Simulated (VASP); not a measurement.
# SrMg (P4/mmm) in VASP: a series of runs, part 2 of 2

VASP 6.6.1. Earlier steps stand in the parts before.

**3. Single point, r2SCAN (strain -0.015 along x and y, +0.015 along z)**

Input file POSCAR:

```
SrMg
1.0
    3.8415000000      0.0000000000      0.0000000000
    0.0000000000      3.8415000000      0.0000000000
    0.0000000000      0.0000000000      3.9585000000
Sr Mg
1 1
Direct
    0.5000000000      0.5000000000      0.5000000000
    0.0000000000      0.0000000000      0.0000000000
```

Input file INCAR.step1:

```
PREC = Accurate
ENCUT = 520
ISMEAR = 0
SIGMA = 0.15
LREAL = False
LASPH = True
NELM = 60
NBANDS = 13
GGA = PE
ALGO = Normal
EDIFF = 1E-4
LWAVE = True
LCHARG = False
```

Input file INCAR.step2:

```
PREC = Accurate
ENCUT = 520
EDIFF = 1E-6
ISMEAR = 0
SIGMA = 0.15
LREAL = False
LASPH = True
NELM = 60
ALGO = Normal
ISIF = 2
LWAVE = False
LCHARG = False
METAGGA = R2SCAN
LMIXTAU = True
NBANDS = 13
ISTART = 1
```

Input file KPOINTS:

```
regular mesh
0
Gamma
  12 12 12
```

Potentials or basis: VASP PAW PBE potentials, release 64 (Sr_sv, Mg).

The run is started by

```
$ cat potpaw_PBE.64/Sr_sv/POTCAR potpaw_PBE.64/Mg/POTCAR > POTCAR
$ cp INCAR.step1 INCAR
$ mpirun -np 1 vasp_std > vasp.out
$ cp INCAR.step2 INCAR
$ mpirun -np 1 vasp_std > vasp.out
```

OUTCAR:

```text
PREC = Accurate
   ENCUT = 520
   EDIFF = 1E-6
   ISMEAR = 0
   LREAL = False
   LASPH = True
   NELM = 60
   ISIF = 2
   METAGGA = R2SCAN
   ISTART = 1

 ion  position               nearest neighbor table
   1  0.500  0.500  0.500-   2 3.36   2 3.36   2 3.36   2 3.36   2 3.36   2 3.36   2 3.36   2 3.36

   2  0.000  0.000  0.000-   1 3.36   1 3.36   1 3.36   1 3.36   1 3.36   1 3.36   1 3.36   1 3.36

  LATTYP: Found a simple tetragonal cell.
 ALAT       =     3.8415000000
 C/A-ratio  =     1.0304568528

  Lattice vectors:

 A1 = (   3.8415000000,   0.0000000000,   0.0000000000)
 A2 = (   0.0000000000,   3.8415000000,   0.0000000000)
 A3 = (   0.0000000000,   0.0000000000,   3.9585000000)

Analysis of symmetry for initial positions (statically):
=====================================================================
 Subroutine PRICEL returns:
 Original cell was already a primitive cell.

 Routine SETGRP: Setting up the symmetry group for a
 simple tetragonal supercell.

 Subroutine GETGRP returns: Found 16 space group operations
 (whereof 16 operations were pure point group operations)
 out of a pool of 16 trial point group operations.

The static configuration has the point symmetry D_4h.

Analysis of symmetry for dynamics (positions and initial velocities):
=====================================================================
 Subroutine PRICEL returns:
 Original cell was already a primitive cell.

 Routine SETGRP: Setting up the symmetry group for a
 simple tetragonal supercell.

 Subroutine GETGRP returns: Found 16 space group operations
 (whereof 16 operations were pure point group operations)
 out of a pool of 16 trial point group operations.

The dynamic configuration has the point symmetry D_4h.

 Subroutine INISYM returns: Found 16 space group operations
 (whereof 16 operations are pure point group operations),
 and found     1 'primitive' translations

[... 118 lines left out ...]
   LORBIT       =      0    0 simple, 1 ext, 2 COOP (PROOUT), +10 PAW based schemes
   METAGGA = R2SCAN    functional components
   LHFCALC =     F    Hartree Fock is set to
   AEXX    =    0.0000 exact exchange contribution
   IVDW    =     0    specifies the selected vdW correction
   LEPSILON=     F    determine dielectric tensor
   LRPA    =     F    only Hartree local field effects (RPA)
 non-spin polarized calculation
 Gauss-broadening in eV      SIGMA  =   0.15
  energy-cutoff  :      520.00
  volume of cell :       58.42
 maximum number of plane-waves:      1592
 NGX is ok and might be reduce to    30
   NGX = 15   NGY = 15   NGZ = 15

 number of electron      12.0000000 magnetization

 Free energy of the ion-electron system (eV)
  ---------------------------------------------------
  ext. energy  EPLUGINS =         0.00000000
  ---------------------------------------------------
  free energy    TOTEN  =       -19.05709928 eV

  energy without entropy =      -19.04187387  energy(sigma->0) =      -19.04948657

 E-fermi :   2.8472     XC(G=0):  -9.1969

 val. band max:        2.8385767332   @ k =   0.1667   0.0833   0.2500
 cond. band min:       2.8484393854   @ k =   0.2500   0.0000   0.0833
 fundamental gap:      0.0098626522
 Fermi energy:         2.8471874340

 k-point     1 :       0.0000    0.0000    0.0000
  band No.  band energies     occupation
      1     -34.0353      2.00000
      2     -15.3840      2.00000
      3     -15.3628      2.00000
      4     -15.3628      2.00000
      5      -2.6885      2.00000
      6       3.6195      0.00000
      7       3.7404      0.00000
      8       7.2784      0.00000
      9       7.8478      0.00000
     10       7.8478      0.00000
     11       8.4335      0.00000
     12       8.4335      0.00000
     13       8.6561      0.00000
[... 354 lines left out ...]
  band No.  band energies     occupation
      1     -33.9996      2.00000
      2     -15.6420      2.00000
      3     -15.5739      2.00000
      4     -15.3266      2.00000
      5       0.1434      2.00000
      6       2.0576      2.00000
      7       3.3509      0.00000
      8       4.9217      0.00000
      9       5.9865      0.00000
     10       6.6534      0.00000
     11       9.4514      0.00000
     12       9.8429      0.00000
     13      10.8886      0.00000

 [... further k-points ...]
[... 5 lines left out ...]
  --------------------------------------------------------------------------------------
  -------------------------------------------------------------------------------------
  Total        2.6896092      2.6896092      2.6005451      0.0000000      0.0000000      0.0000000
  in kB       73.7679025     73.7679025     71.3251419      0.0000000      0.0000000      0.0000000
  external PRESSURE =      72.9536490 kB  Pullay stress =       0.0000000 kB

 VOLUME and BASIS-vectors are now :
 -----------------------------------------------------------------------------
  energy-cutoff  :      520.00
  volume of cell :       58.42
      direct lattice vectors                 reciprocal lattice vectors
     3.841500000  0.000000000  0.000000000     0.260314981  0.000000000  0.000000000
     0.000000000  3.841500000  0.000000000     0.000000000  0.260314981  0.000000000
     0.000000000  0.000000000  3.958500000     0.000000000  0.000000000  0.252620942

 POSITION                                       TOTAL-FORCE (eV/Angst)
 -----------------------------------------------------------------------------------
      1.92075      1.92075      1.97925         0.000000      0.000000      0.000000
      0.00000      0.00000      0.00000         0.000000      0.000000      0.000000
 -----------------------------------------------------------------------------------
    total drift:                                0.000000      0.000000      0.000000

  FREE ENERGIE OF THE ION-ELECTRON SYSTEM (eV)
  ---------------------------------------------------
  free  energy   TOTEN  =       -19.0570992777 eV

  energy  without entropy=      -19.0418738658  energy(sigma->0) =      -19.04948657
```

Run time: 6.3 min. Hardware: 1 thread of Intel Xeon Platinum 8259CL at 2.50GHz (Skylake/Cascade Lake), shared host; peak memory 0.3 GiB.

What came out:

| Quantity | Value |
| --- | --- |
| Free energy | -19.0571 eV |
| Pressure | 7.3 GPa |
| Band gap on the k mesh | zero (bands 6 and 7 overlap by 1.71 eV) |

Levels at points of the mesh, in eV from the Fermi level:
```
           k point  band 4  band 5  band 6  band 7  band 8  band 9
(0.00, 0.00, 0.00)  -18.21   -5.54    0.77    0.89    4.43    5.00
(0.50, 0.00, 0.00)  -18.18   -2.72   -2.49    2.06    2.39    2.81
(0.50, 0.50, 0.00)  -18.16   -2.43    0.22    0.22    0.75    3.44
(0.00, 0.00, 0.50)  -18.19   -2.92   -2.57    1.98    2.81    2.81
(0.50, 0.00, 0.50)  -18.15   -2.54    0.06    0.17    0.67    3.69
(0.50, 0.50, 0.50)  -18.40   -0.94   -0.88   -0.88    1.57    4.14
```

Caveat: the cell differs from its parent crystal (strain -0.015 along x and y, +0.015 along z); the cell stands under pressure; the PAW data sets were made with another functional, which shifts forces and pressure a little.

**4. Single point, r2SCAN (strain +0.030 along x and y, +0.015 along z)**

Input file POSCAR:

```
SrMg
1.0
    4.0170000000      0.0000000000      0.0000000000
    0.0000000000      4.0170000000      0.0000000000
    0.0000000000      0.0000000000      3.9585000000
Sr Mg
1 1
Direct
    0.5000000000      0.5000000000      0.5000000000
    0.0000000000      0.0000000000      0.0000000000
```

Input file INCAR.step1:

```
PREC = Accurate ; ENCUT = 520
ISMEAR = 0 ; SIGMA = 0.15
LREAL = False ; LASPH = True
NELM = 60 ; NBANDS = 13
GGA = PE ; ALGO = Normal
EDIFF = 1E-4 ; LWAVE = True
LCHARG = False
```

Input file INCAR.step2:

```
PREC = Accurate ; ENCUT = 520
EDIFF = 1E-6 ; ISMEAR = 0
SIGMA = 0.15 ; LREAL = False
LASPH = True ; NELM = 60
ALGO = Normal ; ISIF = 2
LWAVE = False ; LCHARG = False
METAGGA = R2SCAN ; LMIXTAU = True
NBANDS = 13 ; ISTART = 1
```

Input file KPOINTS:

```
Automatic mesh
0
Gamma
  12 12 12
```

The run is started by

```
$ cat potpaw_PBE.64/Sr_sv/POTCAR potpaw_PBE.64/Mg/POTCAR > POTCAR
$ cp INCAR.step1 INCAR
$ mpirun -np 1 vasp_std > vasp.out
$ cp INCAR.step2 INCAR
$ mpirun -np 1 vasp_std > vasp.out
```

Run time: 3.4 min. Hardware: 1 thread of AMD EPYC 9R45 (Zen 5), shared host; peak memory 0.29 GiB.

The run converged. Its results:

* Free energy: -19.2447 eV
* Pressure: 3.9 GPa
* Band gap on the k mesh: zero (bands 6 and 7 overlap by 1.65 eV)

Stress tensor (GPa, compression positive):
```
3.83 0.00 0.00
0.00 3.83 0.00
0.00 0.00 3.94
```

Levels at points of the mesh, in eV from the Fermi level:
```tsv
k point	band 4	band 5	band 6	band 7	band 8	band 9
(0.00, 0.00, 0.00)	-18.39	-5.33	0.92	0.97	4.33	4.33
(0.50, 0.00, 0.00)	-18.37	-2.86	-2.44	2.04	2.52	2.72
(0.50, 0.50, 0.00)	-18.35	-2.40	-0.01	-0.01	0.63	3.65
(0.00, 0.00, 0.50)	-18.37	-2.77	-2.40	2.08	2.53	2.53
(0.50, 0.00, 0.50)	-18.35	-2.34	0.02	0.07	0.67	3.48
(0.50, 0.50, 0.50)	-18.55	-0.75	-0.75	-0.73	1.25	3.82
```

Caveat: the cell differs from its parent crystal (strain +0.030 along x and y, +0.015 along z); the cell stands under pressure; the PAW data sets were made with another functional, which shifts forces and pressure a little.

**5. Overview**

```csv
cell,gap on the mesh (eV),pressure (GPa)
"a = 3.900, b = 3.900, c = 3.841 Å, 2 atoms",none,7.3
"a = 3.841, b = 3.841, c = 3.958 Å, 2 atoms",none,7.3
"a = 4.017, b = 4.017, c = 3.958 Å, 2 atoms",none,3.9
```

Alike in all rows: task single point; level r2SCAN; potentials or basis VASP PAW PBE potentials, release 64 (Sr_sv, Mg); no spin polarisation; k mesh 12 × 12 × 12; cutoff (eV) 520; smearing gaussian 0.15 eV.

Caveats: the cell stands under pressure; the PAW data sets were made with another functional, which shifts forces and pressure a little.

Absolute energies hang on the potentials; compare differences alone.

The gap in the log of VASP goes by the Fermi energy; the results here count the filled bands.